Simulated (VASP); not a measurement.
# SrAgSF (P4/nmm) in VASP: single point with PBEsol

Aim: the single point of SrAgSF with PBEsol.

Program: VASP 6.6.1. These are calculated values, not measurements. Logs are shortened: lines on timing, memory, paths and dates and some standing lists are left out, and cuts for length are marked.

### Step 1. The cell of the first run

The structure is tetragonal, space group P4/nmm (No. 129). Conventional cell: a = 4.109 Å, b = 4.109 Å, c = 9.130 Å, α = 90.00°, β = 90.00°, γ = 90.00°. Sr (site symmetry 4mm) has 4 F at 2.50 Å and 4 S at 3.22 Å within 3.3 Å. Ag (site symmetry -4m2) has 4 S at 2.70 Å and 4 Ag at 2.91 Å within 3.6 Å. S (site symmetry 4mm) has 4 Ag at 2.70 Å and 4 Sr at 3.22 Å and 4 F at 3.48 Å within 3.6 Å. Within 3.3 Å of F (site symmetry -4m2) lie 4 Sr at 2.50 Å and 4 F at 2.91 Å.

### Step 2. Single point, PBEsol

INCAR reads:

```
SYSTEM = SrAgSF
  PREC = Accurate
  ENCUT = 600
  EDIFF = 1E-6
  ISMEAR = 0
  SIGMA = 0.01
  LREAL = .FALSE.
  LASPH = .TRUE.
  NELM = 120
  ALGO = Normal
  ISIF = 2
  LWAVE = .FALSE.
  LCHARG = .TRUE.
  GGA = PS
  LELF = .TRUE.
  LVHAR = .TRUE.
  NBANDS = 44
  GGA_COMPAT = .FALSE.
```

KPOINTS reads:

```
regular mesh
0
G
  4 4 2
  0 0 0
```

POSCAR reads:

```
SrAgSF
1.0
    4.1086260000      0.0000000000      0.0000000000
    0.0000000000      4.1086260000      0.0000000000
    0.0000000000      0.0000000000      9.1301030000
Sr Ag S F
2 2 2 2
Direct
    0.0000000000      0.5000000000      0.8439450000
    0.5000000000      0.0000000000      0.1560550000
    0.5000000000      0.5000000000      0.5000000000
    0.0000000000      0.0000000000      0.5000000000
    0.0000000000      0.5000000000      0.3082930000
    0.5000000000      0.0000000000      0.6917070000
    0.5000000000      0.5000000000      0.0000000000
    0.0000000000      0.0000000000      0.0000000000
```

Potentials or basis: VASP PAW PBE potentials, release 64 (Sr_sv, Ag, S, F).

Launch:

```bash
$ cat potpaw_PBE.64/Sr_sv/POTCAR potpaw_PBE.64/Ag/POTCAR potpaw_PBE.64/S/POTCAR potpaw_PBE.64/F/POTCAR > POTCAR
$ mpirun -np 1 vasp_std > vasp.out
```

OUTCAR:

```text
SYSTEM = SrAgSF
   PREC = Accurate
   ENCUT = 600
   EDIFF = 1E-6
   ISMEAR = 0
   LREAL = .FALSE.
   LASPH = .TRUE.
   NELM = 120
   ISIF = 2
   GGA = PS

 ion  position               nearest neighbor table
   1  0.000  0.500  0.844-   7 2.50   8 2.50   8 2.50   7 2.50   6 3.22   6 3.22   6 3.22   6 3.22
                             3 3.75   4 3.75   4 3.75   3 3.75   2 4.07   2 4.07   2 4.07   2 4.07
   2  0.500  0.000  0.156-   7 2.50   8 2.50   7 2.50   8 2.50   5 3.22   5 3.22   5 3.22   5 3.22
                             4 3.75   3 3.75   4 3.75   3 3.75   1 4.07   1 4.07   1 4.07   1 4.07
   3  0.500  0.500  0.500-   5 2.70   6 2.70   6 2.70   5 2.70   4 2.91   4 2.91   4 2.91   4 2.91
                             1 3.75   2 3.75   2 3.75   1 3.75
   4  0.000  0.000  0.500-   5 2.70   6 2.70   5 2.70   6 2.70   3 2.91   3 2.91   3 2.91   3 2.91
                             2 3.75   1 3.75   2 3.75   1 3.75
   5  0.000  0.500  0.308-   3 2.70   4 2.70   4 2.70   3 2.70   2 3.22   2 3.22   2 3.22   2 3.22

   6  0.500  0.000  0.692-   3 2.70   4 2.70   3 2.70   4 2.70   1 3.22   1 3.22   1 3.22   1 3.22

   7  0.500  0.500  0.000-   1 2.50   2 2.50   2 2.50   1 2.50
   8  0.000  0.000  0.000-   1 2.50   2 2.50   1 2.50   2 2.50

  LATTYP: Found a simple tetragonal cell.
 ALAT       =     4.1086260000
 C/A-ratio  =     2.2221791421

  Lattice vectors:

 A1 = (   4.1086260000,   0.0000000000,   0.0000000000)
 A2 = (   0.0000000000,   4.1086260000,   0.0000000000)
 A3 = (   0.0000000000,   0.0000000000,   9.1301030000)

Analysis of symmetry for initial positions (statically):
=====================================================================
 Subroutine PRICEL returns:
 Original cell was already a primitive cell.

 Routine SETGRP: Setting up the symmetry group for a
 simple tetragonal supercell.

 Subroutine GETGRP returns: Found 16 space group operations
 (whereof  8 operations were pure point group operations)
 out of a pool of 16 trial point group operations.

The static configuration has the point symmetry D_2d.
 The point group associated with its full space group is D_4h.

Analysis of symmetry for dynamics (positions and initial velocities):
=====================================================================
 Subroutine PRICEL returns:
 Original cell was already a primitive cell.

 Routine SETGRP: Setting up the symmetry group for a
 simple tetragonal supercell.

 Subroutine GETGRP returns: Found 16 space group operations
 (whereof  8 operations were pure point group operations)
 out of a pool of 16 trial point group operations.

The dynamic configuration has the point symmetry D_2d.
 The point group associated with its full space group is D_4h.

 Subroutine INISYM returns: Found 16 space group operations
 (whereof  8 operations are pure point group operations),
 and found     1 'primitive' translations

----------------------------------------------------------------------------------------

                                     Primitive cell

  volume of cell :     154.1235

  direct lattice vectors                    reciprocal lattice vectors
     4.108626000  0.000000000  0.000000000     0.243390369  0.000000000  0.000000000
     0.000000000  4.108626000  0.000000000     0.000000000  0.243390369  0.000000000
     0.000000000  0.000000000  9.130103000     0.000000000  0.000000000  0.109527790

  length of vectors
     4.108626000  4.108626000  9.130103000     0.243390369  0.243390369  0.109527790

  position of ions in fractional coordinates (direct lattice)
     0.000000000  0.500000000  0.843945000
     0.500000000  0.000000000  0.156055000
     0.500000000  0.500000000  0.500000000
     0.000000000  0.000000000  0.500000000
     0.000000000  0.500000000  0.308293000
     0.500000000  0.000000000  0.691707000
     0.500000000  0.500000000  0.000000000
     0.000000000  0.000000000  0.000000000

  ion indices of the primitive-cell ions
   primitive index   ion index
                 1           1
                 2           2
                 3           3
                 4           4
                 5           5
                 6           6
                 7           7
                 8           8

----------------------------------------------------------------------------------------

 KPOINTS: regular mesh

Automatic generation of k-mesh.
 Grid dimensions read from file:
 generate k-points for:    4    4    2

 Generating k-lattice:

  Cartesian coordinates                     Fractional coordinates (reciprocal lattice)
     0.060847592  0.000000000  0.000000000     0.250000000  0.000000000  0.000000000
     0.000000000  0.060847592  0.000000000     0.000000000  0.250000000  0.000000000
     0.000000000  0.000000000  0.054763895     0.000000000  0.000000000  0.500000000

  Length of vectors
     0.060847592  0.060847592  0.054763895

  Shift w.r.t. Gamma in fractional coordinates (k-lattice)
     0.000000000  0.000000000  0.000000000

 Subroutine IBZKPT returns following result:
 ===========================================

 Found     12 irreducible k-points:

 Following reciprocal coordinates:
            Coordinates               Weight
  0.000000  0.000000  0.000000      1.000000
  0.250000  0.000000  0.000000      4.000000
  0.500000  0.000000  0.000000      2.000000
  0.250000  0.250000  0.000000      4.000000
  0.500000  0.250000  0.000000      4.000000
  0.500000  0.500000  0.000000      1.000000
  0.000000  0.000000  0.500000      1.000000
  0.250000  0.000000  0.500000      4.000000
  0.500000  0.000000  0.500000      2.000000
  0.250000  0.250000  0.500000      4.000000
  0.500000  0.250000  0.500000      4.000000
  0.500000  0.500000  0.500000      1.000000
   k-points           NKPTS =     12   k-points in BZ     NKDIM =     12   number of bands    NBANDS=     44
   number of dos      NEDOS =    301   number of ions     NIONS =      8
   total plane-waves  NPLWV = 103680
   dimension x,y,z NGX =    36 NGY =   36 NGZ =   80
   dimension x,y,z NGXF=    72 NGYF=   72 NGZF=  160
   ions per type =               2   2   2   2
   NGX,Y,Z   is equivalent  to a cutoff of  14.57, 14.57, 14.57 a.u.
   NGXF,Y,Z  is equivalent  to a cutoff of  29.13, 29.13, 29.13 a.u.
 SYSTEM =  SrAgSF
   PREC   = accura    normal or accurate (medium, high low for compatibility)
   ISTART =      0    job   : 0-new  1-cont  2-samecut
   ICHARG =      2    charge: 1-file 2-atom 10-const
   ISPIN  =      1    spin polarized calculation?
   LNONCOLLINEAR =      F non collinear calculations
   LSORBIT =      F    spin-orbit coupling
   LASPH  =      T    aspherical Exc in radial PAW
   ENCUT  =  600.0 eV  44.10 Ry    6.64 a.u.   8.21  8.21 18.24*2*pi/ulx,y,z
   NELM   =    120;   NELMIN=  2; NELMDL= -5     # of ELM steps
   EDIFF  = 0.1E-05   stopping-criterion for ELM
   LREAL  =      F    real-space projection
   EDIFFG = 0.1E-04   stopping-criterion for IOM
   NSW    =      0    number of steps for IOM
   IBRION =     -1    ionic relax: 0-MD 1-quasi-New 2-CG
   NFREE  =      0    steps in history (QN), initial steepest desc. (CG)
   ISIF   =      2    stress and relaxation
   ISYM   =      2    0-nonsym 1-usesym 2-fastsym
   POTIM  = 0.5000    time-step for ionic-motion
   TEBEG  =    0.0;   TEEND  =   0.0 temperature during run
   PSTRESS=    0.0 pullay stress
   NELECT =      68.0000    total number of electrons
   NUPDOWN=      -1.0000    fix difference up-down
   EMIN   =  10.00;   EMAX   =-10.00  energy-range for DOS
   EFERMI =   0.00;   METHOD = LEGACY
   ISMEAR =     0;   SIGMA  =   0.01  broadening in eV -4-tet -1-fermi 0-gaus
   EFERMI_NEDOS =   21; number of points for ismear=-14 and -15
   IALGO  =     38    algorithm
   IMIX   =      4    mixing-type and parameters
     AMIX     =   0.40;   BMIX     =  1.00
     AMIX_MAG =   1.60;   BMIX_MAG =  1.00
  volume/ion in A,a.u.               =      19.27       130.01
  Fermi-wavevector in a.u.,A,eV,Ry     =   1.246297  2.355160 21.133329  1.553256
  Thomas-Fermi vector in A             =   2.380481
   LORBIT       =      0    0 simple, 1 ext, 2 COOP (PROOUT), +10 PAW based schemes
   GGA     = PS    functional components
   LHFCALC =     F    Hartree Fock is set to
   AEXX    =    0.0000 exact exchange contribution
   IVDW    =     0    specifies the selected vdW correction
   LEPSILON=     F    determine dielectric tensor
   LRPA    =     F    only Hartree local field effects (RPA)
 non-spin polarized calculation
 Gauss-broadening in eV      SIGMA  =   0.01
  energy-cutoff  :      600.00
  volume of cell :      154.12
 maximum number of plane-waves:      5176
 NGX is ok and might be reduce to    36
   NGX = 17   NGY = 17   NGZ = 37

 number of electron      67.9999975 magnetization

 Free energy of the ion-electron system (eV)
  ---------------------------------------------------
  ext. energy  EPLUGINS =         0.00000000
  ---------------------------------------------------
  free energy    TOTEN  =       -39.37023580 eV

  energy without entropy =      -39.37023580  energy(sigma->0) =      -39.37023580

 E-fermi :   3.8496     XC(G=0): -10.2202

 val. band max:        3.7465862620   @ k =   0.0000   0.0000   0.0000
 cond. band min:       4.8534813201   @ k =   0.0000   0.0000   0.0000
 fundamental gap:      1.1068950581
 Fermi energy:         3.8496136375

 k-point     1 :       0.0000    0.0000    0.0000
  band No.  band energies     occupation
      1     -30.3725      2.00000
      2     -30.3314      2.00000
      3     -19.3902      2.00000
      4     -18.9937      2.00000
      5     -12.4134      2.00000
      6     -12.4134      2.00000
[... 36 lines left out ...]
     43       9.9730      0.00000
     44      10.0413      0.00000

 k-point     2 :       0.2500    0.0000    0.0000
  band No.  band energies     occupation
      1     -30.3593      2.00000
      2     -30.3302      2.00000
      3     -19.3606      2.00000
      4     -19.0829      2.00000
      5     -12.4593      2.00000
      6     -12.4319      2.00000
[... 462 lines left out ...]
 k-point    12 :       0.5000    0.5000    0.5000
  band No.  band energies     occupation
      1     -30.3235      2.00000
      2     -30.3235      2.00000
      3     -19.2998      2.00000
      4     -19.2998      2.00000
      5     -12.4826      2.00000
      6     -12.4826      2.00000
[... 36 lines left out ...]
     43      11.1716      0.00000
     44      11.1802      0.00000

------------------------ aborting loop because EDIFF is reached ----------------------------------------

  FORCE on cell =-STRESS in cart. coord.  units (eV):
  Direction    XX          YY          ZZ          XY          YZ          ZX
  --------------------------------------------------------------------------------------
  -------------------------------------------------------------------------------------
  Total       -3.6156775     -3.6156775     -3.5028713      0.0000000      0.0000000      0.0000000
  in kB      -37.5864557    -37.5864557    -36.4137882      0.0000000      0.0000000      0.0000000
  external PRESSURE =     -37.1955665 kB  Pullay stress =       0.0000000 kB

 VOLUME and BASIS-vectors are now :
 -----------------------------------------------------------------------------
  energy-cutoff  :      600.00
  volume of cell :      154.12
      direct lattice vectors                 reciprocal lattice vectors
     4.108626000  0.000000000  0.000000000     0.243390369  0.000000000  0.000000000
     0.000000000  4.108626000  0.000000000     0.000000000  0.243390369  0.000000000
     0.000000000  0.000000000  9.130103000     0.000000000  0.000000000  0.109527790

 POSITION                                       TOTAL-FORCE (eV/Angst)
 -----------------------------------------------------------------------------------
      0.00000      2.05431      7.70530         0.000000     -0.000000      0.046903
      2.05431      0.00000      1.42480        -0.000000     -0.000000     -0.046903
      2.05431      2.05431      4.56505        -0.000000     -0.000000      0.000000
      0.00000      0.00000      4.56505         0.000000     -0.000000      0.000000
      0.00000      2.05431      2.81475         0.000000     -0.000000      0.219734
      2.05431      0.00000      6.31536         0.000000      0.000000     -0.219734
      2.05431      2.05431      0.00000         0.000000     -0.000000      0.000000
      0.00000      0.00000      0.00000         0.000000      0.000000      0.000000
 -----------------------------------------------------------------------------------
    total drift:                                0.000000      0.000000      0.000000

  FREE ENERGIE OF THE ION-ELECTRON SYSTEM (eV)
  ---------------------------------------------------
  free  energy   TOTEN  =       -39.3702357971 eV

  energy  without entropy=      -39.3702357971  energy(sigma->0) =      -39.37023580
```

Run time: 87 s. Hardware: 1 thread of Intel Xeon Platinum 8375C at 2.90GHz (Ice Lake), shared host; peak memory 0.36 GiB.

What came out:

```
Free energy            : -39.3702 eV
Pressure               : -3.7 GPa
Largest force          : 0.220 eV/Å
Band gap on the k mesh : 1.11 eV
```

Forces in eV/Å, atoms in the order of the input:
```
Sr   0.000  0.000  0.047
Sr   0.000  0.000 -0.047
Ag   0.000  0.000  0.000
Ag   0.000  0.000  0.000
S    0.000  0.000  0.220
S    0.000  0.000 -0.220
F    0.000  0.000  0.000
F    0.000  0.000  0.000
```

Levels at points of the mesh, in eV from the valence-band top:
| k point | band 30 | band 31 | band 32 | band 33 | band 34 | band 35 | band 36 | band 37 | band 38 | band 39 |
| --- | --- | --- | --- | --- | --- | --- | --- | --- | --- | --- |
| (0.00, 0.00, 0.00) | -1.32 | -1.32 | -0.91 | 0.00 | 0.00 | 1.11 | 3.38 | 3.57 | 4.16 | 5.75 |
| (0.50, 0.00, 0.00) | -3.03 | -0.81 | -0.81 | -0.50 | -0.50 | 2.66 | 2.66 | 4.35 | 4.35 | 5.83 |
| (0.50, 0.50, 0.00) | -2.27 | -1.96 | -1.96 | -1.19 | -1.19 | 3.33 | 3.33 | 4.51 | 4.51 | 6.34 |
| (0.00, 0.00, 0.50) | -1.30 | -1.30 | -1.16 | -0.02 | -0.02 | 1.60 | 3.09 | 3.45 | 4.20 | 5.22 |
| (0.50, 0.00, 0.50) | -3.04 | -0.73 | -0.73 | -0.49 | -0.49 | 2.66 | 2.66 | 4.35 | 4.35 | 5.80 |
| (0.50, 0.50, 0.50) | -2.27 | -1.92 | -1.92 | -1.19 | -1.19 | 3.47 | 3.47 | 4.53 | 4.53 | 5.82 |

Caveat: the cell stands under tension; the PAW data sets were made with another functional, which shifts forces and pressure a little. A k mesh can miss the band edges.
